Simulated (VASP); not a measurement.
# TiHg (P4/mmm) in VASP: further runs

Runs on TiHg. Level: PBEsol. Tasks: vibrations by perturbation theory.

Program: VASP 6.6.1. These are calculated values, not measurements. Logs are shortened: lines on timing, memory, paths and dates and some standing lists are left out, and cuts for length are marked.

## 1. The cell of the first run

The structure is tetragonal, space group P4/mmm (No. 123). The conventional cell has a = 2.956 Å, b = 2.956 Å, c = 4.027 Å, α = 90.00°, β = 90.00°, γ = 90.00°. Within 3.8 Å of Ti (site symmetry 4/mmm) lie 8 Hg at 2.90 Å and 4 Ti at 2.96 Å. Hg (site symmetry 4/mmm) has 8 Ti at 2.90 Å and 4 Hg at 2.96 Å within 3.8 Å.

## 2. Vibrations by perturbation theory, PBEsol (17.59 Å³/atom)

INCAR

```
ALGO = Normal
EDIFF = 1E-8
ENCUT = 520
GGA = PS
IBRION = 8
ISIF = 2
ISMEAR = -1
LASPH = T
LCHARG = F
LREAL = F
LWAVE = F
NELM = 80
NSW = 1
PREC = Accurate
SIGMA = 0.1
```

KPOINTS

```
k-points
0
Gamma
  14 14 10
```

POSCAR

```
TiHg
1.0
    2.9556442539      0.0000000000      0.0000000000
    0.0000000000      2.9556442539      0.0000000000
    0.0000000000      0.0000000000      4.0273849899
Ti Hg
1 1
Direct
    0.5000000000      0.5000000000      0.5000000000
    0.0000000000      0.0000000000      0.0000000000
```

Potentials or basis: VASP PAW PBE potentials, release 64 (Ti_sv, Hg).

On the command line:

```console
$ cat potpaw_PBE.64/Ti_sv/POTCAR potpaw_PBE.64/Hg/POTCAR > POTCAR
$ mpirun -np 1 vasp_std > vasp.out
```

OUTCAR:

```text
EDIFF = 1E-8
   ENCUT = 520
   GGA = PS
   IBRION = 8
   ISIF = 2
   ISMEAR = -1
   LASPH = T
   LREAL = F
   NELM = 80
   NSW = 1
   PREC = Accurate

 ion  position               nearest neighbor table
   1  0.500  0.500  0.500-   2 2.90   2 2.90   2 2.90   2 2.90   2 2.90   2 2.90   2 2.90   2 2.90

   2  0.000  0.000  0.000-   1 2.90   1 2.90   1 2.90   1 2.90   1 2.90   1 2.90   1 2.90   1 2.90

  LATTYP: Found a simple tetragonal cell.
 ALAT       =     2.9556442539
 C/A-ratio  =     1.3626081639

  Lattice vectors:

 A1 = (   2.9556442539,   0.0000000000,   0.0000000000)
 A2 = (   0.0000000000,   2.9556442539,   0.0000000000)
 A3 = (   0.0000000000,   0.0000000000,   4.0273849899)

Analysis of symmetry for initial positions (statically):
=====================================================================
 Subroutine PRICEL returns:
 Original cell was already a primitive cell.

 Routine SETGRP: Setting up the symmetry group for a
 simple tetragonal supercell.

 Subroutine GETGRP returns: Found 16 space group operations
 (whereof 16 operations were pure point group operations)
 out of a pool of 16 trial point group operations.

The static configuration has the point symmetry D_4h.

Analysis of symmetry for dynamics (positions and initial velocities):
=====================================================================
 Subroutine PRICEL returns:
 Original cell was already a primitive cell.

 Routine SETGRP: Setting up the symmetry group for a
 simple tetragonal supercell.

 Subroutine GETGRP returns: Found 16 space group operations
 (whereof 16 operations were pure point group operations)
 out of a pool of 16 trial point group operations.

The dynamic configuration has the point symmetry D_4h.

 Subroutine INISYM returns: Found 16 space group operations
 (whereof 16 operations are pure point group operations),
 and found     1 'primitive' translations

----------------------------------------------------------------------------------------

                                     Primitive cell

  volume of cell :      35.1826

  direct lattice vectors                    reciprocal lattice vectors
     2.955644254  0.000000000  0.000000000     0.338335711  0.000000000  0.000000000
     0.000000000  2.955644254  0.000000000     0.000000000  0.338335711  0.000000000
     0.000000000  0.000000000  4.027384990     0.000000000  0.000000000  0.248300076

  length of vectors
     2.955644254  2.955644254  4.027384990     0.338335711  0.338335711  0.248300076

  position of ions in fractional coordinates (direct lattice)
     0.500000000  0.500000000  0.500000000
     0.000000000  0.000000000  0.000000000

  ion indices of the primitive-cell ions
   primitive index   ion index
                 1           1
                 2           2

----------------------------------------------------------------------------------------

 KPOINTS: k-points

Automatic generation of k-mesh.
 Grid dimensions read from file:
 generate k-points for:   14   14   10

 Generating k-lattice:

  Cartesian coordinates                     Fractional coordinates (reciprocal lattice)
     0.024166836  0.000000000  0.000000000     0.071428571  0.000000000  0.000000000
     0.000000000  0.024166836  0.000000000     0.000000000  0.071428571  0.000000000
     0.000000000  0.000000000  0.024830008     0.000000000  0.000000000  0.100000000

  Length of vectors
     0.024166836  0.024166836  0.024830008

  Shift w.r.t. Gamma in fractional coordinates (k-lattice)
     0.000000000  0.000000000  0.000000000

 Subroutine IBZKPT returns following result:
 ===========================================

 Found    216 irreducible k-points:

 Following reciprocal coordinates:
            Coordinates               Weight
  0.000000  0.000000  0.000000      1.000000
  0.071429  0.000000  0.000000      4.000000
  0.142857  0.000000  0.000000      4.000000
  0.214286  0.000000  0.000000      4.000000
  0.285714  0.000000  0.000000      4.000000
  0.357143  0.000000  0.000000      4.000000
[... 16 lines left out ...]
  0.285714  0.214286  0.000000      8.000000
  0.357143  0.214286  0.000000      8.000000
 [... further k-points ...]
   k-points           NKPTS =    216   k-points in BZ     NKDIM =    216   number of bands    NBANDS=     16
   number of dos      NEDOS =    301   number of ions     NIONS =      2
   total plane-waves  NPLWV =  17280
   dimension x,y,z NGX =    24 NGY =   24 NGZ =   30
   dimension x,y,z NGXF=    48 NGYF=   48 NGZF=   60
   ions per type =               1   1
   NGX,Y,Z   is equivalent  to a cutoff of  13.50, 13.50, 12.38 a.u.
   NGXF,Y,Z  is equivalent  to a cutoff of  27.00, 27.00, 24.77 a.u.
 SYSTEM =  unknown system
   PREC   = accura    normal or accurate (medium, high low for compatibility)
   ISTART =      0    job   : 0-new  1-cont  2-samecut
   ICHARG =      2    charge: 1-file 2-atom 10-const
   ISPIN  =      1    spin polarized calculation?
   LNONCOLLINEAR =      F non collinear calculations
   LSORBIT =      F    spin-orbit coupling
   LASPH  =      T    aspherical Exc in radial PAW
   ENCUT  =  520.0 eV  38.22 Ry    6.18 a.u.   5.50  5.50  7.49*2*pi/ulx,y,z
   NELM   =     80;   NELMIN=  2; NELMDL= -5     # of ELM steps
   EDIFF  = 0.1E-07   stopping-criterion for ELM
   LREAL  =      F    real-space projection
   EDIFFG = 0.1E-06   stopping-criterion for IOM
   NSW    =      1    number of steps for IOM
   IBRION =      8    ionic relax: 0-MD 1-quasi-New 2-CG
   NFREE  =      0    steps in history (QN), initial steepest desc. (CG)
   ISIF   =      2    stress and relaxation
   ISYM   =      2    0-nonsym 1-usesym 2-fastsym
   POTIM  = 0.5000    time-step for ionic-motion
   TEBEG  =    0.0;   TEEND  =   0.0 temperature during run
   PSTRESS=    0.0 pullay stress
   NELECT =      24.0000    total number of electrons
   NUPDOWN=      -1.0000    fix difference up-down
   EMIN   =  10.00;   EMAX   =-10.00  energy-range for DOS
   EFERMI =   0.00;   METHOD = LEGACY
   ISMEAR =    -1;   SIGMA  =   0.10  broadening in eV -4-tet -1-fermi 0-gaus
   EFERMI_NEDOS =   21; number of points for ismear=-14 and -15
   IALGO  =     38    algorithm
   IMIX   =      4    mixing-type and parameters
     AMIX     =   0.40;   BMIX     =  1.00
     AMIX_MAG =   1.60;   BMIX_MAG =  1.00
  volume/ion in A,a.u.               =      17.59       118.71
  Fermi-wavevector in a.u.,A,eV,Ry     =   1.441129  2.723338 28.257284  2.076852
  Thomas-Fermi vector in A             =   2.559796
   LORBIT       =      0    0 simple, 1 ext, 2 COOP (PROOUT), +10 PAW based schemes
   GGA     = PS    functional components
   LHFCALC =     F    Hartree Fock is set to
   AEXX    =    0.0000 exact exchange contribution
   IVDW    =     0    specifies the selected vdW correction
   LEPSILON=     F    determine dielectric tensor
   LRPA    =     F    only Hartree local field effects (RPA)
 non-spin polarized calculation
  energy-cutoff  :      520.00
  volume of cell :       35.18
 maximum number of plane-waves:       971
 NGX is ok and might be reduce to    24
   NGX = 11   NGY = 11   NGZ = 15

--------------------------------------- Ionic step        1  -------------------------------------------

 number of electron      23.9999994 magnetization

 Free energy of the ion-electron system (eV)
  ---------------------------------------------------
  ext. energy  EPLUGINS =         0.00000000
  ---------------------------------------------------
  free energy    TOTEN  =        -9.19646140 eV

  energy without entropy =       -9.11634678  energy(sigma->0) =       -9.15640409

 E-fermi :   6.6917     XC(G=0): -12.1538

 val. band max:        6.6833851765   @ k =   0.5000   0.3571   0.1000
 cond. band min:       6.6952507573   @ k =   0.2143   0.1429   0.4000
 fundamental gap:      0.0118655809
 Fermi energy:         6.6916980228

 k-point     1 :       0.0000    0.0000    0.0000
  band No.  band energies     occupation
      1     -50.0804      2.00000
      2     -26.5870      2.00000
      3     -26.2085      2.00000
      4     -26.2085      2.00000
      5      -3.0393      2.00000
      6      -2.1269      2.00000
[... 433 lines left out ...]
      3     -26.4519      2.00000
      4     -26.3059      2.00000
      5      -1.3089      2.00000
      6      -1.2244      2.00000
[... 8 lines left out ...]
     15       8.2890      0.00000
     16      10.6045      0.00000

 [... further k-points ...]

------------------------ aborting loop because EDIFF is reached ----------------------------------------

  FORCE on cell =-STRESS in cart. coord.  units (eV):
  Direction    XX          YY          ZZ          XY          YZ          ZX
  --------------------------------------------------------------------------------------
  -------------------------------------------------------------------------------------
  Total        0.5582283      0.5582283      0.5455176      0.0000000     -0.0000000      0.0000000
  in kB       25.4211368     25.4211368     24.8423024      0.0000000     -0.0000000      0.0000000
  external PRESSURE =      25.2281920 kB  Pullay stress =       0.0000000 kB

 VOLUME and BASIS-vectors are now :
 -----------------------------------------------------------------------------
  energy-cutoff  :      520.00
  volume of cell :       35.18
      direct lattice vectors                 reciprocal lattice vectors
     2.955644254  0.000000000  0.000000000     0.338335711  0.000000000  0.000000000
     0.000000000  2.955644254  0.000000000     0.000000000  0.338335711  0.000000000
     0.000000000  0.000000000  4.027384990     0.000000000  0.000000000  0.248300076

 POSITION                                       TOTAL-FORCE (eV/Angst)
 -----------------------------------------------------------------------------------
      1.47782      1.47782      2.01369         0.000000      0.000000      0.000000
      0.00000      0.00000      0.00000         0.000000      0.000000      0.000000
 -----------------------------------------------------------------------------------
    total drift:                                0.000000      0.000000     -0.000000

  FREE ENERGIE OF THE ION-ELECTRON SYSTEM (eV)
  ---------------------------------------------------
  free  energy   TOTEN  =        -9.1964613987 eV

  energy  without entropy=       -9.1163467829  energy(sigma->0) =       -9.15640409

[... ionic steps 2 to 3 ...]

--------------------------------------- Ionic step        4  -------------------------------------------

------------------------ aborting loop because EDIFF is reached ----------------------------------------
[... 11 lines left out ...]
[... ionic steps 8 to 8 ...]

--------------------------------------- Ionic step        9  -------------------------------------------

 Free energy of the ion-electron system (eV)
  ---------------------------------------------------
  ---------------------------------------------------
  free energy    TOTEN  =        -0.38106338 eV

  energy without entropy =       -0.38106338

------------------------ aborting loop because EDIFF is reached ----------------------------------------

 INTERNAL STRAIN TENSOR  FOR ION    2  DIRECTION 3   (eV/Angst):
 -----------------------------------------------------------------------------
    -0.04074  0.00000  0.00000
     0.00000 -0.04074  0.00000
     0.00000 -0.00000  0.03615

 INTERNAL STRAIN TENSOR FOR ION    2 for displacements in x,y,z  (eV/Angst):
          X           Y           Z          XY          YZ          ZX
  --------------------------------------------------------------------------------
  x     0.00000     0.00000     0.00000     0.00000     0.00000     0.00000
  y     0.00000     0.00000     0.00000     0.00000     0.00000     0.00000
  z     0.00000     0.00000     0.00000     0.00000     0.00000     0.00000

 SECOND DERIVATIVES (NOT SYMMETRIZED)
 ------------------------------------
               1X          1Y          1Z          2X          2Y          2Z
  1X    -3.458750    0.000000    0.000000    3.458750    0.000000    0.000000
  1Y     0.000000   -3.458750    0.000000    0.000000    3.458750    0.000000
  1Z     0.000000   -0.000000   -6.158646    0.000000    0.000000    6.158646
  2X     3.473453    0.000000    0.000000   -3.473453    0.000000    0.000000
  2Y     0.000000    3.473453    0.000000    0.000000   -3.473453    0.000000
  2Z     0.000000   -0.000000    6.149555    0.000000    0.000000   -6.149555

 Eigenvectors and eigenvalues of the dynamical matrix
 ----------------------------------------------------

   1 f  =    6.239314 THz    39.202767 2PiTHz  208.121116 cm-1    25.803718 meV
             X         Y         Z           dx          dy          dz
      1.477822  1.477822  2.013692     0.000000   -0.000000   -0.898627
      0.000000  0.000000  0.000000    -0.000000    0.000000    0.438714
[... 21 lines left out ...]
   6 f/i=    0.003919 THz     0.024622 2PiTHz    0.130715 cm-1     0.016207 meV
             X         Y         Z           dx          dy          dz
      1.477822  1.477822  2.013692     0.356696    0.257154    0.000000
      0.000000  0.000000  0.000000     0.728541    0.525230    0.000000

--------------------------------------------------------------------------------------------------------

 ELASTIC MODULI CONTR FROM IONIC RELAXATION (kBar)
 Direction    XX          YY          ZZ          XY          YZ          ZX
 --------------------------------------------------------------------------------
 XX           0.0000      0.0000      0.0000      0.0000      0.0000      0.0000
 YY           0.0000      0.0000      0.0000      0.0000      0.0000      0.0000
 ZZ           0.0000      0.0000      0.0000      0.0000      0.0000      0.0000
 XY           0.0000      0.0000      0.0000      0.0000      0.0000      0.0000
 YZ           0.0000      0.0000      0.0000      0.0000      0.0000      0.0000
 ZX           0.0000      0.0000      0.0000      0.0000      0.0000      0.0000
 --------------------------------------------------------------------------------
```

Wall time 9.9 min (1 thread of Intel Xeon 6975P-C (Granite Rapids), shared host); peak memory 0.56 GiB.

Results:

- Highest phonon frequency at Γ: 208 cm⁻¹

Phonon frequencies in cm⁻¹ (negative: imaginary):
```csv
q point,frequencies
"(0.000, 0.000, 0.000)",0 0 0 156 156 208
```

Caveat: the cell stands under pressure or tension, which shifts response properties; the PAW data sets were made with another functional, which shifts forces and pressure a little; spin-orbit coupling is left out, which moves the levels of the heavy elements.

[end of part 1 of 2]
